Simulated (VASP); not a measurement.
# Al9C in VASP: single point with PBE

Aim: the single point of Al9C with PBE.

Program: VASP 6.6.1. These are calculated values, not measurements. Logs are shortened: lines on timing, memory, paths and dates and some standing lists are left out, and cuts for length are marked.

## Step 1: The cell of the first run

The cell holds a slab with vacuum, 10 atoms: a = 2.854 Å, b = 2.854 Å, c = 35.761 Å, α = 90.00°, β = 90.00°, γ = 120.00°.

## Step 2: Single point, PBE, collinear spin, ferromagnetic start

File INCAR:

```
SYSTEM = Al9C
ALGO = Normal
DIPOL = 0.5 0.5 0.409
EDIFF = 1E-6
ENCUT = 520
GGA = PE
GGA_COMPAT = .False.
IDIPOL = 3
ISIF = 2
ISMEAR = 0
ISPIN = 2
LASPH = .True.
LCHARG = .False.
LDIPOL = .True.
LORBIT = 11
LREAL = .False.
LWAVE = .False.
MAGMOM = 0 0 0 0 0 0 0 0 0 2
NBANDS = 30
NELM = 200
NELMDL = -8
PREC = Accurate
SIGMA = 0.1
```

File KPOINTS:

```
k-points
0
Gamma
  9 9 1
  0 0 0
```

File POSCAR:

```
Al9C
1.0
    2.8535431553      0.0000000000      0.0000000000
   -1.4267715776      2.4712408633      0.0000000000
    0.0000000000      0.0000000000     35.7605581613
Al C
9 1
Direct
    0.3333333333      0.6666666667      0.1118550774
    0.0000000000      0.0000000000      0.1774403133
    0.6666666667      0.3333333333      0.2430255492
    0.0000000000      0.0000000000      0.3086107852
    0.3333333333      0.6666666667      0.3736276285
    0.0000000000      0.0000000000      0.4386134276
    0.6666666667      0.3333333333      0.5047341701
    0.0000000000      0.0000000000      0.5701287275
    0.3333333333      0.6666666667      0.6364709985
    0.8888888889      0.1111111111      0.7212012196
```

Potentials or basis: VASP PAW PBE potentials, release 64 (Al, C).

Started as:

```bash
> cat potpaw_PBE.64/Al/POTCAR potpaw_PBE.64/C/POTCAR > POTCAR
> mpirun -np 1 vasp_std > vasp.out
```

OUTCAR:

```text
SYSTEM = Al9C
   EDIFF = 1E-6
   ENCUT = 520
   GGA = PE
   ISIF = 2
   ISMEAR = 0
   ISPIN = 2
   LASPH = .True.
   LORBIT = 11
   LREAL = .False.
   NELM = 200
   NELMDL = -8
   PREC = Accurate

 ion  position               nearest neighbor table
   1  0.333  0.667  0.112-   2 2.87   2 2.87   2 2.87
   2  0.000  0.000  0.177-   3 2.87   1 2.87   3 2.87   1 2.87   3 2.87   1 2.87
   3  0.667  0.333  0.243-   2 2.87   2 2.87   2 2.87   4 2.87   4 2.87   4 2.87
   4  0.000  0.000  0.309-   5 2.85   5 2.85   5 2.85   3 2.87   3 2.87   3 2.87
   5  0.333  0.667  0.374-   6 2.85   6 2.85   6 2.85   4 2.85   4 2.85   4 2.85
   6  0.000  0.000  0.439-   5 2.85   5 2.85   5 2.85   7 2.88   7 2.88   7 2.88
   7  0.667  0.333  0.505-   8 2.86   8 2.86   8 2.86   6 2.88   6 2.88   6 2.88
   8  0.000  0.000  0.570-   7 2.86   7 2.86   7 2.86   9 2.89   9 2.89   9 2.89
   9  0.333  0.667  0.636-   8 2.89   8 2.89   8 2.89
  10  0.889  0.111  0.721-

  LATTYP: Found a hexagonal cell.
 ALAT       =     2.8535431553
 C/A-ratio  =    12.5319843490

  Lattice vectors:

 A1 = (   2.8535431553,   0.0000000000,   0.0000000000)
 A2 = (  -1.4267715776,   2.4712408633,   0.0000000000)
 A3 = (   0.0000000000,   0.0000000000,  35.7605581613)

Analysis of symmetry for initial positions (statically):
=====================================================================
 Subroutine PRICEL returns:
 Original cell was already a primitive cell.

 Routine SETGRP: Setting up the symmetry group for a
 hexagonal supercell.

 Subroutine GETGRP returns: Found  2 space group operations
 (whereof  2 operations were pure point group operations)
 out of a pool of 24 trial point group operations.

The static configuration has the point symmetry C_1h.

Analysis of symmetry for dynamics (positions and initial velocities):
=====================================================================
 Subroutine PRICEL returns:
 Original cell was already a primitive cell.

 Routine SETGRP: Setting up the symmetry group for a
 hexagonal supercell.

 Subroutine GETGRP returns: Found  2 space group operations
 (whereof  2 operations were pure point group operations)
 out of a pool of 24 trial point group operations.

The dynamic configuration has the point symmetry C_1h.

Analysis of structural, dynamic, and magnetic symmetry:
=====================================================================
 Subroutine PRICEL returns:
[... 181 lines left out ...]
 fundamental gap:      0.0161936469
 Fermi energy:         2.9926924077

 spin component 1

 k-point     1 :       0.0000    0.0000    0.0000
  band No.  band energies     occupation
      1      -8.0558      1.00000
      2      -7.8009      1.00000
      3      -7.4756      1.00000
      4      -7.2868      1.00000
      5      -6.8649      1.00000
      6      -6.1907      1.00000
[... 709 lines left out ...]
     26       4.6038      0.00000
     27       4.8385      0.00000

 [... further k-points ...]

 spin component 2

 k-point     1 :       0.0000    0.0000    0.0000
  band No.  band energies     occupation
      1      -8.0602      1.00000
      2      -7.8028      1.00000
      3      -7.4539      1.00000
      4      -6.9291      1.00000
      5      -6.6340      1.00000
      6      -6.1721      1.00000
[... 709 lines left out ...]
     26       4.6104      0.00000
     27       5.0501      0.00000

 [... further k-points ...]

 [bands above 27 left out]

------------------------ aborting loop because EDIFF is reached ----------------------------------------

 vacuum level on the upper side and lower side of the slab       (xc-potential included)         1.036        -0.936

  FORCE on cell =-STRESS in cart. coord.  units (eV):
  Direction    XX          YY          ZZ          XY          YZ          ZX
  --------------------------------------------------------------------------------------
  -------------------------------------------------------------------------------------
  Total       -4.5284192     -4.5305004     -1.1269608     -0.0018024      0.0671808     -0.1163602
  in kB      -28.7708966    -28.7841191     -7.1600420     -0.0114511      0.4268272     -0.7392836
  external PRESSURE =     -21.5716859 kB  Pullay stress =       0.0000000 kB

 VOLUME and BASIS-vectors are now :
 -----------------------------------------------------------------------------
  energy-cutoff  :      520.00
  volume of cell :      252.18
      direct lattice vectors                 reciprocal lattice vectors
     2.853543155  0.000000000  0.000000000     0.350441520  0.202327506  0.000000000
    -1.426771578  2.471240863  0.000000000     0.000000000  0.404655012  0.000000000
     0.000000000  0.000000000 35.760558161     0.000000000  0.000000000  0.027963769

 POSITION                                       TOTAL-FORCE (eV/Angst)
 -----------------------------------------------------------------------------------
     -0.00000      1.64749      4.00000         0.000328     -0.000190     -0.089806
      0.00000      0.00000      6.34536        -0.002485      0.001435      0.037721
      1.42677      0.82375      8.69073         0.003058     -0.001765      0.006001
      0.00000      0.00000     11.03609        -0.001367      0.000789     -0.048187
     -0.00000      1.64749     13.36113         0.000197     -0.000114      0.021314
      0.00000      0.00000     15.68506         0.006947     -0.004011      0.127722
      1.42677      0.82375     18.04958        -0.010078      0.005818     -0.124466
      0.00000      0.00000     20.38812         0.020114     -0.011613      0.018845
     -0.00000      1.64749     22.76056         0.007404     -0.004275      0.745742
      2.37795      0.27458     25.79056        -0.024120      0.013925     -0.694886
 -----------------------------------------------------------------------------------
    total drift:                               -0.000067      0.000039     -0.000069

  FREE ENERGIE OF THE ION-ELECTRON SYSTEM (eV)
  ---------------------------------------------------
  free  energy   TOTEN  =       -35.8331207642 eV

  energy  without entropy=      -35.8064281283  energy(sigma->0) =      -35.81977445

 vacuum level on the upper side and lower side of the slab         9.010         6.983

 total charge

# of ion       s       p       d       tot
------------------------------------------
    1        0.454   0.307   0.000   0.761
    2        0.431   0.336   0.000   0.767
    3        0.433   0.338   0.000   0.770
    4        0.432   0.332   0.000   0.764
    5        0.428   0.343   0.000   0.771
    6        0.432   0.331   0.000   0.763
    7        0.430   0.339   0.000   0.770
    8        0.434   0.330   0.000   0.765
    9        0.445   0.296   0.000   0.741
   10        1.065   0.871   0.000   1.936
--------------------------------------------------
tot          4.984   3.823   0.000   8.807

 magnetization (x)

# of ion       s       p       d       tot
------------------------------------------
    1       -0.001  -0.000   0.000  -0.001
    2       -0.001  -0.000   0.000  -0.001
    3       -0.001  -0.000   0.000  -0.001
    4       -0.001  -0.001   0.000  -0.002
    5       -0.000   0.000   0.000  -0.000
    6        0.000  -0.001   0.000  -0.001
    7       -0.002   0.001   0.000  -0.001
    8       -0.001   0.000   0.000  -0.000
    9       -0.003  -0.004   0.000  -0.007
   10        0.016   0.270   0.000   0.286
--------------------------------------------------
tot          0.006   0.265   0.000   0.271
```

stdout:

```text
POSCAR found type information on POSCAR AlC
 POSCAR found :  2 types and      10 ions
 scaLAPACK will be used
 LDA part: xc-table for (Slater+PW92), standard interpolation
 POSCAR, INCAR and KPOINTS ok, starting setup
 FFT: planning ... GRIDC
 FFT: planning ... GRID_SOFT
 FFT: planning ... GRID
 WAVECAR not read
 entering main loop
```

Wall time 18 min (1 thread of Intel Xeon 6975P-C (Granite Rapids), shared host); peak memory 0.68 GiB.

Results:

- Free energy: -35.8331 eV
- Largest force: 0.746 eV/Å
- Net moment: 0.52 μB per cell
- Site moments: Al -0.00, -0.01; C +0.29 μB
- Valence electrons inside the program's atomic spheres: Al 0.76, 0.77, 0.74; C 1.94

Forces on the atoms (eV/Å):
```
Al   0.000  0.000 -0.090
Al  -0.002  0.001  0.038
Al   0.003 -0.002  0.006
Al  -0.001  0.001 -0.048
Al   0.000  0.000  0.021
Al   0.007 -0.004  0.128
Al  -0.010  0.006 -0.124
Al   0.020 -0.012  0.019
Al   0.007 -0.004  0.746
C   -0.024  0.014 -0.695
```

Levels at points of the mesh, in eV from the Fermi level:
Spin up:
```csv
k point,band 13,band 14,band 15,band 16,band 17,band 18,band 19,band 20
"(0.00, 0.00, 0.00)",-1.64,-0.62,0.80,2.29,2.91,2.93,3.56,4.48
```
Spin down:
| k point | band 13 | band 14 | band 15 | band 16 | band 17 | band 18 |
| --- | --- | --- | --- | --- | --- | --- |
| (0.00, 0.00, 0.00) | -1.26 | -0.20 | 0.94 | 2.35 | 3.37 | 3.39 |
